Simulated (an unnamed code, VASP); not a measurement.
# Cross-check of SnGeP2 between VASP and the unnamed code, part 2 of 2

Wanted: the spread between two codes on one cell, functional and k mesh. The cell is invented: As first built, before any earlier steps moved the atoms: it takes the GeP structure with some of its atoms replaced by other elements, volume scaled by an estimate. It may not be a known or stable phase. The cell is a member of a volume series, scaled by 0.94 from a relaxed one, so a pressure remains.

VASP 6.6.1 and the unnamed code.

So far, pressure (GPa): step 4 (differences) 6.28.

## Step 7: Differences

The two programs side by side:

```csv
quantity,unnamed code,VASP,difference
pressure (GPa),4.01,3.82,+0.19
```

Forces (eV/Å; atoms numbered as in POSCAR):

```csv
atom,"unnamed code x, y, z","VASP x, y, z"
Sn1,"0.000, 0.000, -0.082","0.000, 0.000, -0.075"
Ge2,"0.000, 0.000, -0.138","0.000, 0.000, -0.132"
P3,"0.000, 0.000, 0.091","0.000, 0.000, 0.086"
P4,"0.000, 0.000, 0.128","0.000, 0.000, 0.121"
```

The forces differ by 3.7 meV/Å r.m.s., which is 6.0 % of the r.m.s. force of 0.06 eV/Å (both taken over all components). The unnamed code's pressure holds a Pulay correction of 0.05 GPa; VASP's holds none.

## Step 8: VASP: single point, PBE with D3(BJ)

A single point gives forces, pressure and levels at one fixed geometry, so differences don't come from the geometry; what else differs is listed under the comparison. The cell compared in this pair holds 81.64 Å³, against 75.36 Å³ for the pair before.

File INCAR:

```
SYSTEM = SnGeP2
PREC = Accurate
ENCUT = 410
EDIFF = 1E-06
NELM = 100
ISMEAR = -1
SIGMA = 0.05
LREAL = .FALSE.
ALGO = Normal
GGA = PE
IVDW = 12
NBANDS = 25
LORBIT = 11
LWAVE = .FALSE.
LCHARG = .FALSE.
KPAR = 2
ISIF = 2
```

File POSCAR:

```
SnGeP2
1.0
    3.7315764454      0.0000000000      0.0000000000
    0.0000000000      3.7315764454      0.0000000000
    0.0000000000      0.0000000000      5.8626250553
Sn Ge P
1 1 2
Direct
    0.0000000000      0.0000000000      0.0069463039
    0.5000000000      0.5000000000      0.4907288576
    0.5000000000      0.5000000000      0.9069870136
    0.0000000000      0.0000000000      0.4493398248
```

File KPOINTS:

```
Automatic mesh
0
Gamma
7 7 5
0 0 0
```

The projector-augmented-wave data sets are Sn_d, Ge_d and P (PBE family, release 64).

Started as:

```sh
$ mpirun -np 2 vasp_std
```

Numbers of over 12 decimals in the logs are rounded to 6 here.

What it wrote:

```text
[... set-up lines as in an earlier step ...]
 entering main loop
       N       E                     dE             d eps       ncg     rms          rms(c)
DAV:   1     0.274965240395E+03    0.27497E+03   -0.16308E+04  1664   0.242E+03
DAV:   2     0.216533525324E+02   -0.25331E+03   -0.24769E+03  1556   0.550E+02
DAV:   3    -0.175980928384E+02   -0.39251E+02   -0.38719E+02  1894   0.158E+02
DAV:   4    -0.191971255095E+02   -0.15990E+01   -0.15955E+01  1806   0.352E+01
[...]
DAV:  10    -0.189356642240E+02   -0.27253E-04   -0.20075E-04  2010   0.129E-01    0.416E-02
DAV:  11    -0.189356976020E+02   -0.33378E-04   -0.57663E-05  1648   0.507E-02    0.983E-03
DAV:  12    -0.189356982868E+02   -0.68479E-06   -0.35863E-06  1728   0.158E-02
   1 F= -.20460089E+02 E0= -.20456702E+02  d E =-.677495E-02
```

From OUTCAR (step 8):

```text
 Edisp (eV)   -1.52439

  Total      -1.59864    -1.59864    -1.45386     0.00000     0.00000    -0.00000
  in kB     -31.37502   -31.37502   -28.53356     0.00000     0.00000    -0.00000
  external pressure =      -30.43 kB  Pullay stress =        0.00 kB

 POSITION                                       TOTAL-FORCE (eV/Angst)
 -----------------------------------------------------------------------------------
      0.00000      0.00000      0.04072         0.000000      0.000000      0.068296
      1.86579      1.86579      2.87696        -0.000000      0.000000      0.117386
      1.86579      1.86579      5.31732        -0.000000     -0.000000     -0.075158
      0.00000      0.00000      2.63431        -0.000000      0.000000     -0.110523
 -----------------------------------------------------------------------------------
    total drift:                                0.000000      0.000000     -0.000538

  FREE ENERGIE OF THE ION-ELECTRON SYSTEM (eV)
  ---------------------------------------------------
  free  energy   TOTEN  =       -20.4600894969 eV

  energy  without entropy=      -20.4533145482  energy(sigma->0) =      -20.45670202

[... 1 part as in an earlier step ...]

[... 2 further parts left out ...]
[key lines of the parts left out:]
E-fermi :   7.1562
```

The run ends at a pressure of -3.04 GPa, with forces up to 0.12 eV/Å.

## Step 9: unnamed code: single point, PBE with D3(BJ)

The same cell, functional, mesh and smearing now go to the unnamed code, which takes its cutoff from its data sets.

The cell is a member of a volume series, scaled by 1.04 from a relaxed one, so a pressure remains.

File input.yaml:

```yaml
crystal:
  lattice:
    - [3.7315764454, 0.0, 0.0]
    - [0.0, 3.7315764454, 0.0]
    - [0.0, 0.0, 5.8626250553]
  atoms:
    - { symbol: Sn, position: [0.0, 0.0, 0.0069463039] }
    - { symbol: Ge, position: [0.5, 0.5, 0.4907288576] }
    - { symbol: P, position: [0.5, 0.5, 0.9069870136] }
    - { symbol: P, position: [0.0, 0.0, 0.4493398248] }
hamiltonian:
  xc: pbe
  pseudopotentials: { kind: paw }
  dispersion: d3bj
kpoints:
  mp_grid: { grid: [7, 7, 5] }
scf:
  occupations: { method: fermi_dirac, width: 0.05 }
  n_extra_bands: 5
output:
  forces: true
  stress: true
  eigenvalues: true
```

Started as:

```sh
$ dft run input.yaml --threads 2 --pin off --max-ram 4608MiB --backend cpu --events-out ev --progress --plain --runs-dir out
```

What it wrote:

```text
[...]
Crystal: 4 atoms, lattice volume = 81.635 Å³
Basis set: ecut = 420 eV, 1579 PW (Γ), exchange–correlation on 50×50×80 points (8 copies of the dense FFT grid, shifted against one another)
Bands: 24, of which v1, the nominal top of the filled ones, is band 19 counted from 1 (18 counted from 0)
Symmetry: 8 space group operations
[...]
k-points: 30 of 245 (time reversal used)
[...]
k-point 0: bands = [... 15 lower, 6.4293, 7.9959, 8.2833, 8.2833, 8.7349, 12.4832, 13.4924, 14.3216, ... 1 higher]
  k-point 1: bands = [... 15 lower, 6.5577, 7.0611, 8.0421, 8.0421, 9.6801, 12.3539, 12.6263, 14.5767, ... 1 higher]
  k-point 2: bands = [... 15 lower, 6.9080, 7.1638, 7.5258, 7.5258, 9.0643, 12.7378, 13.0349, 13.7881, ... 1 higher]
  k-point 29: bands = [... 15 lower, 4.7696, 4.8002, 5.4404, 8.3764, 9.0699, 12.2442, 12.6406, 13.5710, ... 1 higher]
[key lines of the parts left out:]
SCF converged after 6 iterations
Free energy (F): -11831.922840 eV
Fermi energy:    9.562521 eV
P = ⅓ Tr σ = -2.8781 GPa (-28.781 kbar)
```

Elapsed: 2.3 s, on 2 threads of Arm Neoverse V2, shared host; peak memory 0.32 GiB; 4.5 s of CPU time.

For the pressure, step 4 gave 6.28 GPa; this run, with cell volume +10.6 %, gives -2.88 GPa.

## Step 10: Side by side

Compared:

```
      quantity  unnamed  VASP  difference
pressure (GPa)   -2.88  -3.04       +0.16
```

Forces (eV/Å; atoms numbered as in POSCAR):

```
atom       unnamed x, y, z          VASP x, y, z
 Sn1   0.000, 0.000, 0.064   0.000, 0.000, 0.068
 Ge2   0.000, 0.000, 0.116   0.000, 0.000, 0.117
  P3  0.000, 0.000, -0.073  0.000, 0.000, -0.075
  P4  0.000, 0.000, -0.106  0.000, 0.000, -0.111
```

The forces differ by 2.0 meV/Å r.m.s., which is 3.7 % of the r.m.s. force of 0.06 eV/Å (both taken over all components). The unnamed code's pressure holds a Pulay correction of 0.04 GPa; VASP's holds none.

## Step 11: What came out

```
r.m.s. force difference (single point, PBE with D3(BJ), volume scaled by 0.94) : 4.0 meV/Å
r.m.s. force difference (single point, PBE with D3(BJ), volume scaled by 0.96) : 3.7 meV/Å
r.m.s. force difference (single point, PBE with D3(BJ), volume scaled by 1.04) : 2.0 meV/Å
```

The r.m.s. force difference is 4.0 meV/Å (single point, PBE with D3(BJ)), within the 12 meV/Å picked in this series as the mark of a large difference. 1 further run on this material is not shown. How closely two codes agree says nothing of how well the functional describes the real material.

[Lines on the potential files, build, host, timing and source positions are cut from VASP's logs without a mark.]

[Logs are printed without paths, hosts, clocks, repeated set-up lines and the standing remarks that a program may print on its own settings, such as how far it seeks lower states.]

[Hosts, paths, dates, database ids (printed as entryN), source tags and the programs' standing remarks are cut or masked in the printed files.]
